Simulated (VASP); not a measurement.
# HgF2 in VASP: notebook, part 2 of 2

VASP 6.6.1.

**3. Single point, PBEsol (one atom moved)**

INCAR

```
ALGO = Fast
EDIFF = 1E-7
ENCUT = 520
GGA = PS
ISIF = 2
ISMEAR = 0
LASPH = True
LCHARG = False
LREAL = False
LWAVE = False
NBANDS = 20
NELM = 100
PREC = Accurate
SIGMA = 0.02
```

KPOINTS

```
k-points
0
Gamma
  8 8 8
```

POSCAR

```
HgF2
1.0
    0.0000000000      2.7700000000      2.7700000000
    2.7700000000      0.0000000000      2.7700000000
    2.7700000000      2.7700000000      0.0000000000
Hg F
1 2
Direct
    0.0000000000      0.0000000000      0.0000000000
    0.2500000000      0.2500000000      0.2500000000
    0.7581227437      0.7418772563      0.7581227437
```

Potentials or basis: VASP PAW PBE potentials, release 64 (Hg, F).

Command:

```sh
cat potpaw_PBE.64/Hg/POTCAR potpaw_PBE.64/F/POTCAR > POTCAR
mpirun -np 1 vasp_std > vasp.out
```

OUTCAR:

```text
EDIFF = 1E-7
   ENCUT = 520
   GGA = PS
   ISIF = 2
   ISMEAR = 0
   LASPH = True
   LREAL = False
   NELM = 100
   PREC = Accurate

 ion  position               nearest neighbor table
   1  0.000  0.000  0.000-   3 2.37   3 2.37   2 2.40   2 2.40   2 2.40   2 2.40   3 2.43   3 2.43

   2  0.250  0.250  0.250-   1 2.40   1 2.40   1 2.40   1 2.40
   3  0.758  0.742  0.758-   1 2.37   1 2.37   1 2.43   1 2.43

  LATTYP: Found a face centered cubic cell.
 ALAT       =     5.5400000000

  Lattice vectors:

 A1 = (   0.0000000000,   2.7700000000,   2.7700000000)
 A2 = (   2.7700000000,   0.0000000000,   2.7700000000)
 A3 = (   2.7700000000,   2.7700000000,   0.0000000000)

Analysis of symmetry for initial positions (statically):
=====================================================================
 Subroutine PRICEL returns:
 Original cell was already a primitive cell.

 Routine SETGRP: Setting up the symmetry group for a
 face centered cubic supercell.

 Subroutine GETGRP returns: Found  4 space group operations
 (whereof  4 operations were pure point group operations)
 out of a pool of 48 trial point group operations.

The static configuration has the point symmetry C_2v.

Analysis of symmetry for dynamics (positions and initial velocities):
=====================================================================
 Subroutine PRICEL returns:
 Original cell was already a primitive cell.

 Routine SETGRP: Setting up the symmetry group for a
 face centered cubic supercell.

 Subroutine GETGRP returns: Found  4 space group operations
 (whereof  4 operations were pure point group operations)
 out of a pool of 48 trial point group operations.

The dynamic configuration has the point symmetry C_2v.

 Subroutine INISYM returns: Found  4 space group operations
 (whereof  4 operations are pure point group operations),
 and found     1 'primitive' translations

----------------------------------------------------------------------------------------

                                     Primitive cell

  volume of cell :      42.5079

  direct lattice vectors                    reciprocal lattice vectors
     0.000000000  2.770000000  2.770000000    -0.180505415  0.180505415  0.180505415
     2.770000000  0.000000000  2.770000000     0.180505415 -0.180505415  0.180505415
     2.770000000  2.770000000  0.000000000     0.180505415  0.180505415 -0.180505415

  length of vectors
     3.917371568  3.917371568  3.917371568     0.312644550  0.312644550  0.312644550

  position of ions in fractional coordinates (direct lattice)
     0.000000000  0.000000000  0.000000000
     0.250000000  0.250000000  0.250000000
     0.758122744  0.741877256  0.758122744

  ion indices of the primitive-cell ions
   primitive index   ion index
                 1           1
                 2           2
                 3           3

----------------------------------------------------------------------------------------

 KPOINTS: k-points

Automatic generation of k-mesh.
 Grid dimensions read from file:
 generate k-points for:    8    8    8

 Generating k-lattice:

  Cartesian coordinates                     Fractional coordinates (reciprocal lattice)
    -0.022563177  0.022563177  0.022563177     0.125000000  0.000000000  0.000000000
     0.022563177 -0.022563177  0.022563177     0.000000000  0.125000000  0.000000000
     0.022563177  0.022563177 -0.022563177     0.000000000  0.000000000  0.125000000

  Length of vectors
     0.039080569  0.039080569  0.039080569

  Shift w.r.t. Gamma in fractional coordinates (k-lattice)
     0.000000000  0.000000000  0.000000000

 Subroutine IBZKPT returns following result:
 ===========================================

 Found     95 irreducible k-points:

 Following reciprocal coordinates:
            Coordinates               Weight
  0.000000  0.000000  0.000000      1.000000
  0.125000  0.000000  0.000000      4.000000
  0.000000  0.125000  0.000000      4.000000
  0.250000  0.000000  0.000000      4.000000
  0.000000  0.250000  0.000000      4.000000
  0.375000  0.000000  0.000000      4.000000
[... 16 lines left out ...]
  0.500000  0.375000  0.500000      4.000000
 -0.375000  0.125000  0.000000      8.000000
 [... further k-points ...]
   k-points           NKPTS =     95   k-points in BZ     NKDIM =     95   number of bands    NBANDS=     20
   number of dos      NEDOS =    301   number of ions     NIONS =      3
   total plane-waves  NPLWV =  27000
   dimension x,y,z NGX =    30 NGY =   30 NGZ =   30
   dimension x,y,z NGXF=    60 NGYF=   60 NGZF=   60
   ions per type =               1   2
   NGX,Y,Z   is equivalent  to a cutoff of  12.73, 12.73, 12.73 a.u.
   NGXF,Y,Z  is equivalent  to a cutoff of  25.46, 25.46, 25.46 a.u.
 SYSTEM =  unknown system
   PREC   = accura    normal or accurate (medium, high low for compatibility)
   ISTART =      0    job   : 0-new  1-cont  2-samecut
   ICHARG =      2    charge: 1-file 2-atom 10-const
   ISPIN  =      1    spin polarized calculation?
   LNONCOLLINEAR =      F non collinear calculations
   LSORBIT =      F    spin-orbit coupling
   LASPH  =      T    aspherical Exc in radial PAW
   ENCUT  =  520.0 eV  38.22 Ry    6.18 a.u.   7.28  7.28  7.28*2*pi/ulx,y,z
   NELM   =    100;   NELMIN=  2; NELMDL= -5     # of ELM steps
   EDIFF  = 0.1E-06   stopping-criterion for ELM
   LREAL  =      F    real-space projection
   EDIFFG = 0.1E-05   stopping-criterion for IOM
   NSW    =      0    number of steps for IOM
   IBRION =     -1    ionic relax: 0-MD 1-quasi-New 2-CG
   NFREE  =      0    steps in history (QN), initial steepest desc. (CG)
   ISIF   =      2    stress and relaxation
   ISYM   =      2    0-nonsym 1-usesym 2-fastsym
   POTIM  = 0.5000    time-step for ionic-motion
   TEBEG  =    0.0;   TEEND  =   0.0 temperature during run
   PSTRESS=    0.0 pullay stress
   NELECT =      26.0000    total number of electrons
   NUPDOWN=      -1.0000    fix difference up-down
   EMIN   =  10.00;   EMAX   =-10.00  energy-range for DOS
   EFERMI =   0.00;   METHOD = LEGACY
   ISMEAR =     0;   SIGMA  =   0.02  broadening in eV -4-tet -1-fermi 0-gaus
   EFERMI_NEDOS =   21; number of points for ismear=-14 and -15
   IALGO  =     68    algorithm
   IMIX   =      4    mixing-type and parameters
     AMIX     =   0.40;   BMIX     =  1.00
     AMIX_MAG =   1.60;   BMIX_MAG =  1.00
  volume/ion in A,a.u.               =      14.17        95.62
  Fermi-wavevector in a.u.,A,eV,Ry     =   1.389663  2.626082 26.275073  1.931163
  Thomas-Fermi vector in A             =   2.513672
   LORBIT       =      0    0 simple, 1 ext, 2 COOP (PROOUT), +10 PAW based schemes
   GGA     = PS    functional components
   LHFCALC =     F    Hartree Fock is set to
   AEXX    =    0.0000 exact exchange contribution
   IVDW    =     0    specifies the selected vdW correction
   LEPSILON=     F    determine dielectric tensor
   LRPA    =     F    only Hartree local field effects (RPA)
 non-spin polarized calculation
 RMM-DIIS sequential band-by-band and
 Gauss-broadening in eV      SIGMA  =   0.02
  energy-cutoff  :      520.00
  volume of cell :       42.51
 maximum number of plane-waves:      1162
 NGX is ok and might be reduce to    30
   NGX = 15   NGY = 15   NGZ = 15

 number of electron      25.9999996 magnetization

 Free energy of the ion-electron system (eV)
  ---------------------------------------------------
  ext. energy  EPLUGINS =         0.00000000
  ---------------------------------------------------
  free energy    TOTEN  =        -8.66262945 eV

  energy without entropy =       -8.66262945  energy(sigma->0) =       -8.66262945

 E-fermi :  -0.8553     XC(G=0): -10.4934

 val. band max:       -1.0303610590   @ k =   0.0000   0.0000   0.0000
 cond. band min:      -0.3064472317   @ k =   0.0000   0.0000   0.0000
 fundamental gap:      0.7239138273
 Fermi energy:        -0.8552590364

 k-point     1 :       0.0000    0.0000    0.0000
  band No.  band energies     occupation
      1     -22.1003      2.00000
      2     -21.1500      2.00000
      3      -6.3196      2.00000
      4      -6.2769      2.00000
      5      -6.2334      2.00000
      6      -4.3598      2.00000
[... 12 lines left out ...]
     19      18.5450      0.00000
     20      18.5606      0.00000
[... 507 lines left out ...]
 k-point    24 :      -0.3750    0.1250    0.0000
  band No.  band energies     occupation
      1     -21.7061      2.00000
      2     -21.4810      2.00000
      3      -5.8656      2.00000
      4      -5.7583      2.00000
      5      -4.8056      2.00000
      6      -4.5423      2.00000
[... 12 lines left out ...]
     19      16.5944      0.00000
     20      18.4833      0.00000

 [... further k-points ...]
[... 5 lines left out ...]
  --------------------------------------------------------------------------------------
  -------------------------------------------------------------------------------------
  Total        0.1331355      0.1447699      0.1331355     -0.0000000      0.0000000      0.0285603
  in kB        5.0180503      5.4565685      5.0180503     -0.0000000      0.0000000      1.0764743
  external PRESSURE =       5.1642231 kB  Pullay stress =       0.0000000 kB

 VOLUME and BASIS-vectors are now :
 -----------------------------------------------------------------------------
  energy-cutoff  :      520.00
  volume of cell :       42.51
      direct lattice vectors                 reciprocal lattice vectors
     0.000000000  2.770000000  2.770000000    -0.180505415  0.180505415  0.180505415
     2.770000000  0.000000000  2.770000000     0.180505415 -0.180505415  0.180505415
     2.770000000  2.770000000  0.000000000     0.180505415  0.180505415 -0.180505415

 POSITION                                       TOTAL-FORCE (eV/Angst)
 -----------------------------------------------------------------------------------
      0.00000      0.00000      0.00000         0.000000      0.101731      0.000000
      1.38500      1.38500      1.38500         0.000000      0.040397      0.000000
      4.15500      4.20000      4.15500        -0.000000     -0.142128     -0.000000
 -----------------------------------------------------------------------------------
    total drift:                               -0.000000     -0.000040      0.000000

  FREE ENERGIE OF THE ION-ELECTRON SYSTEM (eV)
  ---------------------------------------------------
  free  energy   TOTEN  =        -8.6626294466 eV

  energy  without entropy=       -8.6626294466  energy(sigma->0) =       -8.66262945
```

stdout:

```text
POSCAR found type information on POSCAR HgF
 POSCAR found :  2 types and       3 ions
 scaLAPACK will be used
 -----------------------------------------------------------------------------
|                                                                             |
|                                                                             |
|     You enforced a specific xc type in the INCAR file but a different       |
|     I HOPE YOU KNOW WHAT YOU ARE DOING!                                     |
|                                                                             |
 -----------------------------------------------------------------------------

 LDA part: xc-table for (Slater+PW92), standard interpolation
 POSCAR, INCAR and KPOINTS ok, starting setup
 FFT: planning ... GRIDC
 FFT: planning ... GRID_SOFT
 FFT: planning ... GRID
 WAVECAR not read
 entering main loop
```

Run time: 54 s. Hardware: 1 thread of AMD EPYC 9R14 (Zen 4), shared host; peak memory 0.19 GiB.

What came out:

```
Free energy            : -8.6626 eV
Pressure               : 0.5 GPa
Largest force          : 0.142 eV/Å
Band gap on the k mesh : 0.72 eV
```

Forces in eV/Å, atoms in the order of the input:
```
Hg   0.000  0.102  0.000
F    0.000  0.040  0.000
F    0.000 -0.142  0.000
```

Caveat: the cell differs from its parent crystal (one atom moved); semilocal functionals underestimate gaps; the PAW data sets were made with another functional, which shifts forces and pressure a little; spin-orbit coupling is left out, which moves the levels of the heavy elements.

**4. Single point, PBEsol (strained)**

INCAR

```
SYSTEM = HgF2
ALGO = Normal ; EDIFF = 1E-7
ENCUT = 520 ; GGA = PS
ISIF = 2 ; ISMEAR = 0
LASPH = .TRUE. ; LCHARG = .FALSE.
LREAL = .FALSE. ; LWAVE = .FALSE.
NBANDS = 20 ; NELM = 100
PREC = Accurate ; SIGMA = 0.02
```

KPOINTS

```
k-points
0
G
  8 8 8
  0 0 0
```

POSCAR

```
HgF2
1.0
    0.0000000000      2.6885066000      2.7716066000
    2.7716066000      0.0000000000      2.7716066000
    2.7716066000      2.6885066000      0.0000000000
Hg F
1 2
Direct
    0.0000000000      0.0000000000      0.0000000000
    0.2500000000      0.2500000000      0.2500000000
    0.7500000000      0.7500000000      0.7500000000
```

Command:

```sh
cat potpaw_PBE.64/Hg/POTCAR potpaw_PBE.64/F/POTCAR > POTCAR
mpirun -np 1 vasp_std > vasp.out
```

Wall time 31 s (1 thread of AMD EPYC 9R14 (Zen 4), shared host); peak memory 0.17 GiB.

It converged, with:

```yaml
Free_energy: -8.6414 eV
Pressure: 3.7 GPa
Band_gap_on_the_k_mesh: 0.73 eV
```

Stress tensor (GPa, compression positive):
```
2.91 0.00 0.00
0.00 5.22 0.00
0.00 0.00 2.91
```

Levels at points of the mesh, in eV from the valence-band top:
```tsv
k point	band 10	band 11	band 12	band 13	band 14	band 15	band 16	band 17
(0.00, 0.00, 0.00)	-1.52	-0.07	0.00	0.00	0.73	11.64	11.71	11.71
(0.50, 0.00, 0.00)	-2.52	-2.45	-0.14	-0.14	4.61	8.06	13.23	13.47
(0.50, 0.50, 0.00)	-2.78	-1.30	-0.28	-0.28	5.28	8.54	11.44	12.91
(0.50, 0.00, 0.50)	-2.71	-1.13	-0.30	-0.30	5.20	8.49	11.44	12.93
```

Caveat: the cell differs from its parent crystal (strained); the cell stands under pressure; semilocal functionals underestimate gaps; the PAW data sets were made with another functional, which shifts forces and pressure a little; spin-orbit coupling is left out, which moves the levels of the heavy elements.

**5. The runs side by side**

```csv
cell,gap on the mesh (eV),pressure (GPa)
"a = 4.095 Å, angles 60.0°, 3 atoms, strained",0.70,-9.5
"a = 3.917 Å, angles 60.0°, 3 atoms, one atom moved",0.72,0.5
"a = 3.861, b = 3.920 Å, angles 59.5, 61.0, 59.5°, 3 atoms, strained",0.73,3.7
```

Alike in all rows: task single point; level PBEsol; potentials or basis VASP PAW PBE potentials, release 64 (Hg, F); no spin polarisation; k mesh 8 × 8 × 8; cutoff (eV) 520; smearing gaussian 0.02 eV.

Caveats: semilocal functionals underestimate gaps; the PAW data sets were made with another functional, which shifts forces and pressure a little; spin-orbit coupling is left out, which moves the levels of the heavy elements; the cell stands under tension (at least some runs); the cell stands under pressure (at least some runs).

Absolute energies hang on the potentials; compare differences alone.
